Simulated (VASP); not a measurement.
# Co2Ge: how cutoff and mesh change the relaxed cell, part 2 of 2

Aim: test the relaxed volume of Co2Ge against cutoff and mesh. The starting structure is a computed structure from the Materials Project. The first relaxation on each setting starts from this cell expanded by 3 % in volume.

VASP 6.6.1.

Results so far: reference 11.08 Å³ an atom; a cutoff of 310 eV 11.07 Å³ an atom.

## (4) Relaxation with a 5×5×4 mesh

Level of this step: PBEsol, spin-polarised from a ferromagnetic start; plane waves and PAW (Ge_d, Co) (VASP).

Against step 2 the input has a 5×5×4 mesh. This run starts from the cell of an earlier relaxation, which isn't shown; the restart sets up the plane waves anew.

Contents of INCAR:

```
SYSTEM = Co2Ge
PREC = Accurate
ENCUT = 450
EDIFF = 1E-06
NELM = 100
ISMEAR = 1
SIGMA = 0.15
LREAL = .FALSE.
ALGO = Normal
GGA = PS
NBANDS = 47
ISPIN = 2
MAGMOM = 0 0 2 2 2 2
LASPH = .TRUE.
LMAXMIX = 4
LORBIT = 11
LWAVE = .FALSE.
LCHARG = .FALSE.
KPAR = 8
IBRION = 2
NSW = 50
ISIF = 3
EDIFFG = -0.006
```

Contents of POSCAR:

```
Co2Ge
1.0
    3.9481119173      0.0000000000      0.0000000000
   -1.9740559587      3.4191652174      0.0000000000
    0.0000000000      0.0000000000      4.9297758990
Ge Co
2 4
Direct
    0.6666666667      0.3333333333      0.7500000000
    0.3333333333      0.6666666667      0.2500000000
    0.3333333333      0.6666666667      0.7500000000
    0.0000000000      0.0000000000      0.0000000000
    0.0000000000      0.0000000000      0.5000000000
    0.6666666667      0.3333333333      0.2500000000
```

Contents of KPOINTS:

```
Automatic mesh
0
Gamma
5 5 4
0 0 0
```

The projector-augmented-wave data sets are Ge_d and Co (PBE family, release 64).

Launch:

```
$ mpirun -np 8 vasp_std
```

What it wrote:

```text
[... set-up lines as in an earlier step ...]
 entering main loop
       N       E                     dE             d eps       ncg     rms          rms(c)
DAV:   1     0.543067703286E+03    0.54307E+03   -0.23791E+04  3537   0.305E+03
DAV:   2     0.486969078143E+02   -0.49437E+03   -0.45774E+03  2820   0.634E+02
DAV:   3    -0.410769578567E+02   -0.89774E+02   -0.85593E+02  2904   0.187E+02
DAV:   4    -0.459595277178E+02   -0.48826E+01   -0.48608E+01  3193   0.521E+01
[...]
DAV:  19    -0.418131055720E+02   -0.18589E-04   -0.32715E-05  3790   0.623E-02    0.244E-02
DAV:  20    -0.418131074707E+02   -0.18986E-05   -0.11240E-05  3334   0.331E-02    0.139E-02
DAV:  21    -0.418131069783E+02    0.49240E-06   -0.27232E-06  2208   0.182E-02
   1 F= -.41813107E+02 E0= -.41815658E+02  d E =-.418131E+02  mag=     0.0003
[...]
N       E                     dE             d eps       ncg     rms          rms(c)
DAV:   1    -0.418185770774E+02   -0.54696E-02   -0.64708E-02  3312   0.320E+00    0.573E-01
[...]
DAV:   8    -0.418130811787E+02    0.36561E-06   -0.14683E-06  2142   0.164E-02
   2 F= -.41813081E+02 E0= -.41815618E+02  d E =0.257995E-04  mag=     0.0000
 trial-energy change:    0.000026  1 .order   -0.000002   -0.000301    0.000296
 step:   0.4346(harm=  0.5035)  dis= 0.00000  next Energy=   -41.813170 (dE=-0.630E-04)
[...]
N       E                     dE             d eps       ncg     rms          rms(c)
DAV:   1    -0.418149547937E+02   -0.18732E-02   -0.20791E-02  3326   0.182E+00    0.324E-01
DAV:   2    -0.418144430213E+02    0.51177E-03   -0.70272E-03  3173   0.113E+00    0.285E-01
DAV:   3    -0.418154442216E+02   -0.10012E-02   -0.42773E-03  3269   0.138E+00    0.589E-01
DAV:   4    -0.418133117602E+02    0.21325E-02   -0.20224E-03  3213   0.104E+00    0.858E-02
DAV:   5    -0.418131957306E+02    0.11603E-03   -0.27951E-04  3552   0.169E-01    0.293E-02
DAV:   6    -0.418131837207E+02    0.12010E-04   -0.22568E-05  3554   0.611E-02    0.133E-02
DAV:   7    -0.418131822349E+02    0.14858E-05   -0.47212E-06  2931   0.239E-02    0.334E-03
DAV:   8    -0.418131823131E+02   -0.78198E-07   -0.53759E-07  1529   0.948E-03
   3 F= -.41813182E+02 E0= -.41815729E+02  d E =-.753348E-04  mag=     0.0000
[...]
reached required accuracy - stopping structural energy minimisation
```

The job ended after 76 s (8 MPI ranks of Intel Xeon Platinum 8375C at 2.90GHz (Ice Lake), shared host; peak memory 2 GiB; 10 min of CPU time).

From OUTCAR (step 4):

```text
  Total        0.0211626      0.0211626      0.0011175     -0.0000000      0.0000000      0.0000000
  in kB        0.5100942      0.5100942      0.0269362     -0.0000000      0.0000000      0.0000000
  external PRESSURE =       0.3490415 kB  Pullay stress =       0.0000000 kB

 POSITION                                       TOTAL-FORCE (eV/Angst)
 -----------------------------------------------------------------------------------
      1.97331      1.13929      3.69581        -0.000000      0.000000      0.000000
     -0.00000      2.27858      1.23194         0.000000     -0.000000      0.000000
     -0.00000      2.27858      3.69581        -0.000000      0.000000      0.000000
     -1.97331      3.41787      0.00000        -0.000000      0.000000      0.000000
     -1.97331      3.41787      2.46387        -0.000000      0.000000      0.000000
      1.97331      1.13929      1.23194        -0.000000      0.000000      0.000000
 -----------------------------------------------------------------------------------
    total drift:                                0.000000     -0.000000      0.000000

  FREE ENERGIE OF THE ION-ELECTRON SYSTEM (eV)
  ---------------------------------------------------
  free  energy   TOTEN  =       -41.8131823131 eV

  energy  without entropy=      -41.8208234549  energy(sigma->0) =      -41.81572936

 magnetization (x)
# of ion       s       p       d       tot
------------------------------------------
    1       -0.000  -0.000  -0.000  -0.000
    2       -0.000  -0.000  -0.000  -0.000
    3        0.000   0.000   0.000   0.000
    4       -0.000  -0.000   0.000   0.000
    5       -0.000  -0.000   0.000   0.000
    6        0.000   0.000   0.000   0.000
--------------------------------------------------
tot         -0.000   0.000   0.000   0.000

[... 1 part as in an earlier step ...]

[... 3 further parts left out ...]
[key lines of the parts left out:]
E-fermi :  10.8207
```

With a 5×5×4 mesh the cell ends at 11.078 Å³ an atom, +0.01 % from the reference.

## (5) Relaxation with a cutoff of 600 eV

Against step 2 the input has ENCUT = 600. This run starts from the cell of an earlier relaxation, which isn't shown; the restart sets up the plane waves anew.

INCAR, as its differences from that of step 4:

```diff
@@ -2,3 +2,3 @@
 PREC = Accurate
-ENCUT = 450
+ENCUT = 600
 EDIFF = 1E-06
```

POSCAR, as its differences from that of step 4:

```diff
@@ -2,5 +2,5 @@
 1.0
-    3.9481119173      0.0000000000      0.0000000000
-   -1.9740559587      3.4191652174      0.0000000000
-    0.0000000000      0.0000000000      4.9297758990
+    3.9473903202      0.0000000000      0.0000000000
+   -1.9736951602      3.4185402960      0.0000000000
+    0.0000000000      0.0000000000      4.9295410207
 Ge Co
```

Contents of KPOINTS:

```
Automatic mesh
0
Gamma
9 9 6
0 0 0
```

Launch:

```
$ mpirun -np 8 vasp_std
```

What it wrote:

```text
[... set-up lines as in an earlier step ...]
 entering main loop
       N       E                     dE             d eps       ncg     rms          rms(c)
DAV:   1     0.612069683357E+03    0.61207E+03   -0.28684E+04 11230   0.361E+03
DAV:   2     0.655338813055E+02   -0.54654E+03   -0.50286E+03  9024   0.724E+02
DAV:   3    -0.394656651375E+02   -0.10500E+03   -0.99236E+02  9178   0.214E+02
DAV:   4    -0.459285882892E+02   -0.64629E+01   -0.64270E+01 10178   0.612E+01
[...]
DAV:  19    -0.418207977102E+02   -0.25360E-04   -0.99060E-05 10623   0.104E-01    0.271E-02
DAV:  20    -0.418208035980E+02   -0.58878E-05   -0.25146E-05 10841   0.466E-02    0.158E-02
DAV:  21    -0.418208038464E+02   -0.24838E-06   -0.60762E-06  9386   0.192E-02
   1 F= -.41820804E+02 E0= -.41821040E+02  d E =-.418208E+02  mag=     0.0010
[...]
reached required accuracy - stopping structural energy minimisation
```

Elapsed: 95 s, on 8 MPI ranks; peak memory 3.5 GiB; 12 min of CPU time.

Parts of OUTCAR (step 5):

```text
  Total        0.0094405      0.0094405      0.0066632     -0.0000000     -0.0000000      0.0000000
  in kB        0.2273775      0.2273775      0.1604862     -0.0000000     -0.0000000      0.0000000
  external PRESSURE =       0.2050804 kB  Pullay stress =       0.0000000 kB

 POSITION                                       TOTAL-FORCE (eV/Angst)
 -----------------------------------------------------------------------------------
      1.97370      1.13951      3.69716         0.000000      0.000000      0.000000
     -0.00000      2.27903      1.23239         0.000000      0.000000      0.000000
     -0.00000      2.27903      3.69716         0.000000      0.000000      0.000000
      0.00000      0.00000      0.00000        -0.000000      0.000000      0.000000
      0.00000      0.00000      2.46477        -0.000000      0.000000      0.000000
      1.97370      1.13951      1.23239        -0.000000      0.000000      0.000000
 -----------------------------------------------------------------------------------
    total drift:                                0.000000     -0.000000      0.000000

  FREE ENERGIE OF THE ION-ELECTRON SYSTEM (eV)
  ---------------------------------------------------
  free  energy   TOTEN  =       -41.8208038464 eV

  energy  without entropy=      -41.8215116092  energy(sigma->0) =      -41.82103977

 magnetization (x)
# of ion       s       p       d       tot
------------------------------------------
    1       -0.000  -0.000   0.000  -0.000
    2       -0.000  -0.000   0.000  -0.000
    3       -0.000   0.000   0.000   0.000
    4        0.000   0.000   0.000   0.000
    5        0.000   0.000   0.000   0.000
    6       -0.000   0.000   0.000   0.000
--------------------------------------------------
tot         -0.000  -0.000   0.000   0.000

[... 2 parts as in an earlier step ...]

[... 2 further parts left out ...]
[key lines of the parts left out:]
E-fermi :  10.8338
```

With a cutoff of 600 eV the cell ends at 11.087 Å³ an atom, +0.09 % from the reference.

## (6) Relaxation with a 12×12×8 mesh

Against step 2 the input has a 12×12×8 mesh. This run starts from the cell of an earlier relaxation, which isn't shown; the restart sets up the plane waves anew.

INCAR, as its differences from that of step 5:

```diff
@@ -2,3 +2,3 @@
 PREC = Accurate
-ENCUT = 600
+ENCUT = 450
 EDIFF = 1E-06
```

POSCAR, as its differences from that of step 5:

```diff
@@ -2,5 +2,5 @@
 1.0
-    3.9473903202      0.0000000000      0.0000000000
-   -1.9736951602      3.4185402960      0.0000000000
-    0.0000000000      0.0000000000      4.9295410207
+    3.9470256414      0.0000000000      0.0000000000
+   -1.9735128208      3.4182244749      0.0000000000
+    0.0000000000      0.0000000000      4.9291323217
 Ge Co
```

Contents of KPOINTS:

```
Automatic mesh
0
Gamma
12 12 8
0 0 0
```

Launch:

```
$ mpirun -np 8 vasp_std
```

What it wrote:

```text
[... set-up lines as in an earlier step ...]
 entering main loop
       N       E                     dE             d eps       ncg     rms          rms(c)
DAV:   1     0.550560916422E+03    0.55056E+03   -0.23740E+04 21887   0.304E+03
DAV:   2     0.507421890288E+02   -0.49982E+03   -0.46183E+03 17860   0.636E+02
DAV:   3    -0.408963643839E+02   -0.91639E+02   -0.87100E+02 18301   0.189E+02
DAV:   4    -0.459638491730E+02   -0.50675E+01   -0.50464E+01 20256   0.531E+01
[...]
DAV:  19    -0.418201397018E+02   -0.15298E-04   -0.56887E-05 18859   0.853E-02    0.235E-02
DAV:  20    -0.418201424940E+02   -0.27921E-05   -0.87369E-06 21729   0.323E-02    0.132E-02
DAV:  21    -0.418201423161E+02    0.17788E-06   -0.31082E-06 15508   0.160E-02
   1 F= -.41820142E+02 E0= -.41820742E+02  d E =-.418201E+02  mag=     0.0003
[...]
2 F= -.41820097E+02 E0= -.41820686E+02  d E =0.454715E-04  mag=     0.0001
[...]
3 F= -.41820152E+02 E0= -.41820746E+02  d E =-.969656E-05  mag=     0.0000
[...]
4 F= -.41820157E+02 E0= -.41820756E+02  d E =-.147493E-04  mag=     0.0000
[...]
5 F= -.41820157E+02 E0= -.41820753E+02  d E =-.144345E-04  mag=     0.0000
[...]
reached required accuracy - stopping structural energy minimisation
```

Elapsed: 5.2 min, on 8 MPI ranks; peak memory 3.7 GiB; 40 min of CPU time.

OUTCAR, selected parts (step 6):

```text
  Total        0.0292589      0.0292589      0.0153484     -0.0000000      0.0000000      0.0000000
  in kB        0.7053620      0.7053620      0.3700119     -0.0000000      0.0000000      0.0000000
  external PRESSURE =       0.5935786 kB  Pullay stress =       0.0000000 kB

 POSITION                                       TOTAL-FORCE (eV/Angst)
 -----------------------------------------------------------------------------------
      1.97311      1.13917      3.69595         0.000000      0.000000      0.000000
     -0.00000      2.27835      1.23198         0.000000     -0.000000      0.000000
     -0.00000      2.27835      3.69595        -0.000000      0.000000      0.000000
      0.00000      0.00000      0.00000        -0.000000      0.000000      0.000000
      0.00000      0.00000      2.46397        -0.000000      0.000000      0.000000
      1.97311      1.13917      1.23198        -0.000000     -0.000000      0.000000
 -----------------------------------------------------------------------------------
    total drift:                               -0.000000      0.000000      0.000000

  FREE ENERGIE OF THE ION-ELECTRON SYSTEM (eV)
  ---------------------------------------------------
  free  energy   TOTEN  =       -41.8201567506 eV

  energy  without entropy=      -41.8219467918  energy(sigma->0) =      -41.82075343

[... 2 parts as in an earlier step ...]

[... 3 further parts left out ...]
[key lines of the parts left out:]
E-fermi :  10.8448
```

With a 12×12×8 mesh the cell ends at 11.077 Å³ an atom, +0.00 % from the reference.

## (7) The runs compared

```csv
run,volume (Å³/atom),change (%),pressure left (GPa),core minutes
reference,11.077,-,0.06,54.4
a cutoff of 310 eV,11.07,-0.06,0.03,43.7
a 5×5×4 mesh,11.078,0.01,0.03,21.6
a cutoff of 600 eV,11.087,0.09,0.02,84.1
a 12×12×8 mesh,11.077,0.0,0.06,195.0
```

Core minutes are wall time times ranks, summed over the relaxations behind a row (those for a bulk modulus apart), on shared hosts.

## (8) Results

| Property | Result |
| --- | --- |
| volume of the reference | 11.08 Å³/atom |
| volume against the reference, a cutoff of 310 eV | -0.06 % |
| volume against the reference, a 5×5×4 mesh | +0.01 % |
| volume against the reference, a cutoff of 600 eV | +0.09 % |
| volume against the reference, a 12×12×8 mesh | +0.00 % |

**Reading.** The volume moves most with a cutoff of 600 eV: +0.09 % against the reference (450 eV, 9×9×6 mesh). On finer settings it changes by +0.09 % with a cutoff of 600 eV and +0.00 % with a 12×12×8 mesh. The relaxations stop with up to 0.06 GPa left, which at a bulk modulus of 50 GPa, to name a scale, is 0.12 % of the volume, and more along a soft axis. Further runs on this material are not shown.

[Lines on the potential files, build, host, timing and source positions are cut from VASP's logs without a mark.]

[Logs are printed without paths, hosts, clocks, repeated set-up lines and the standing remarks that a program may print on its own settings, such as how far it seeks lower states.]

[Hosts, paths, dates, database ids (printed as entryN), source tags and the programs' standing remarks are cut or masked in the printed files.]
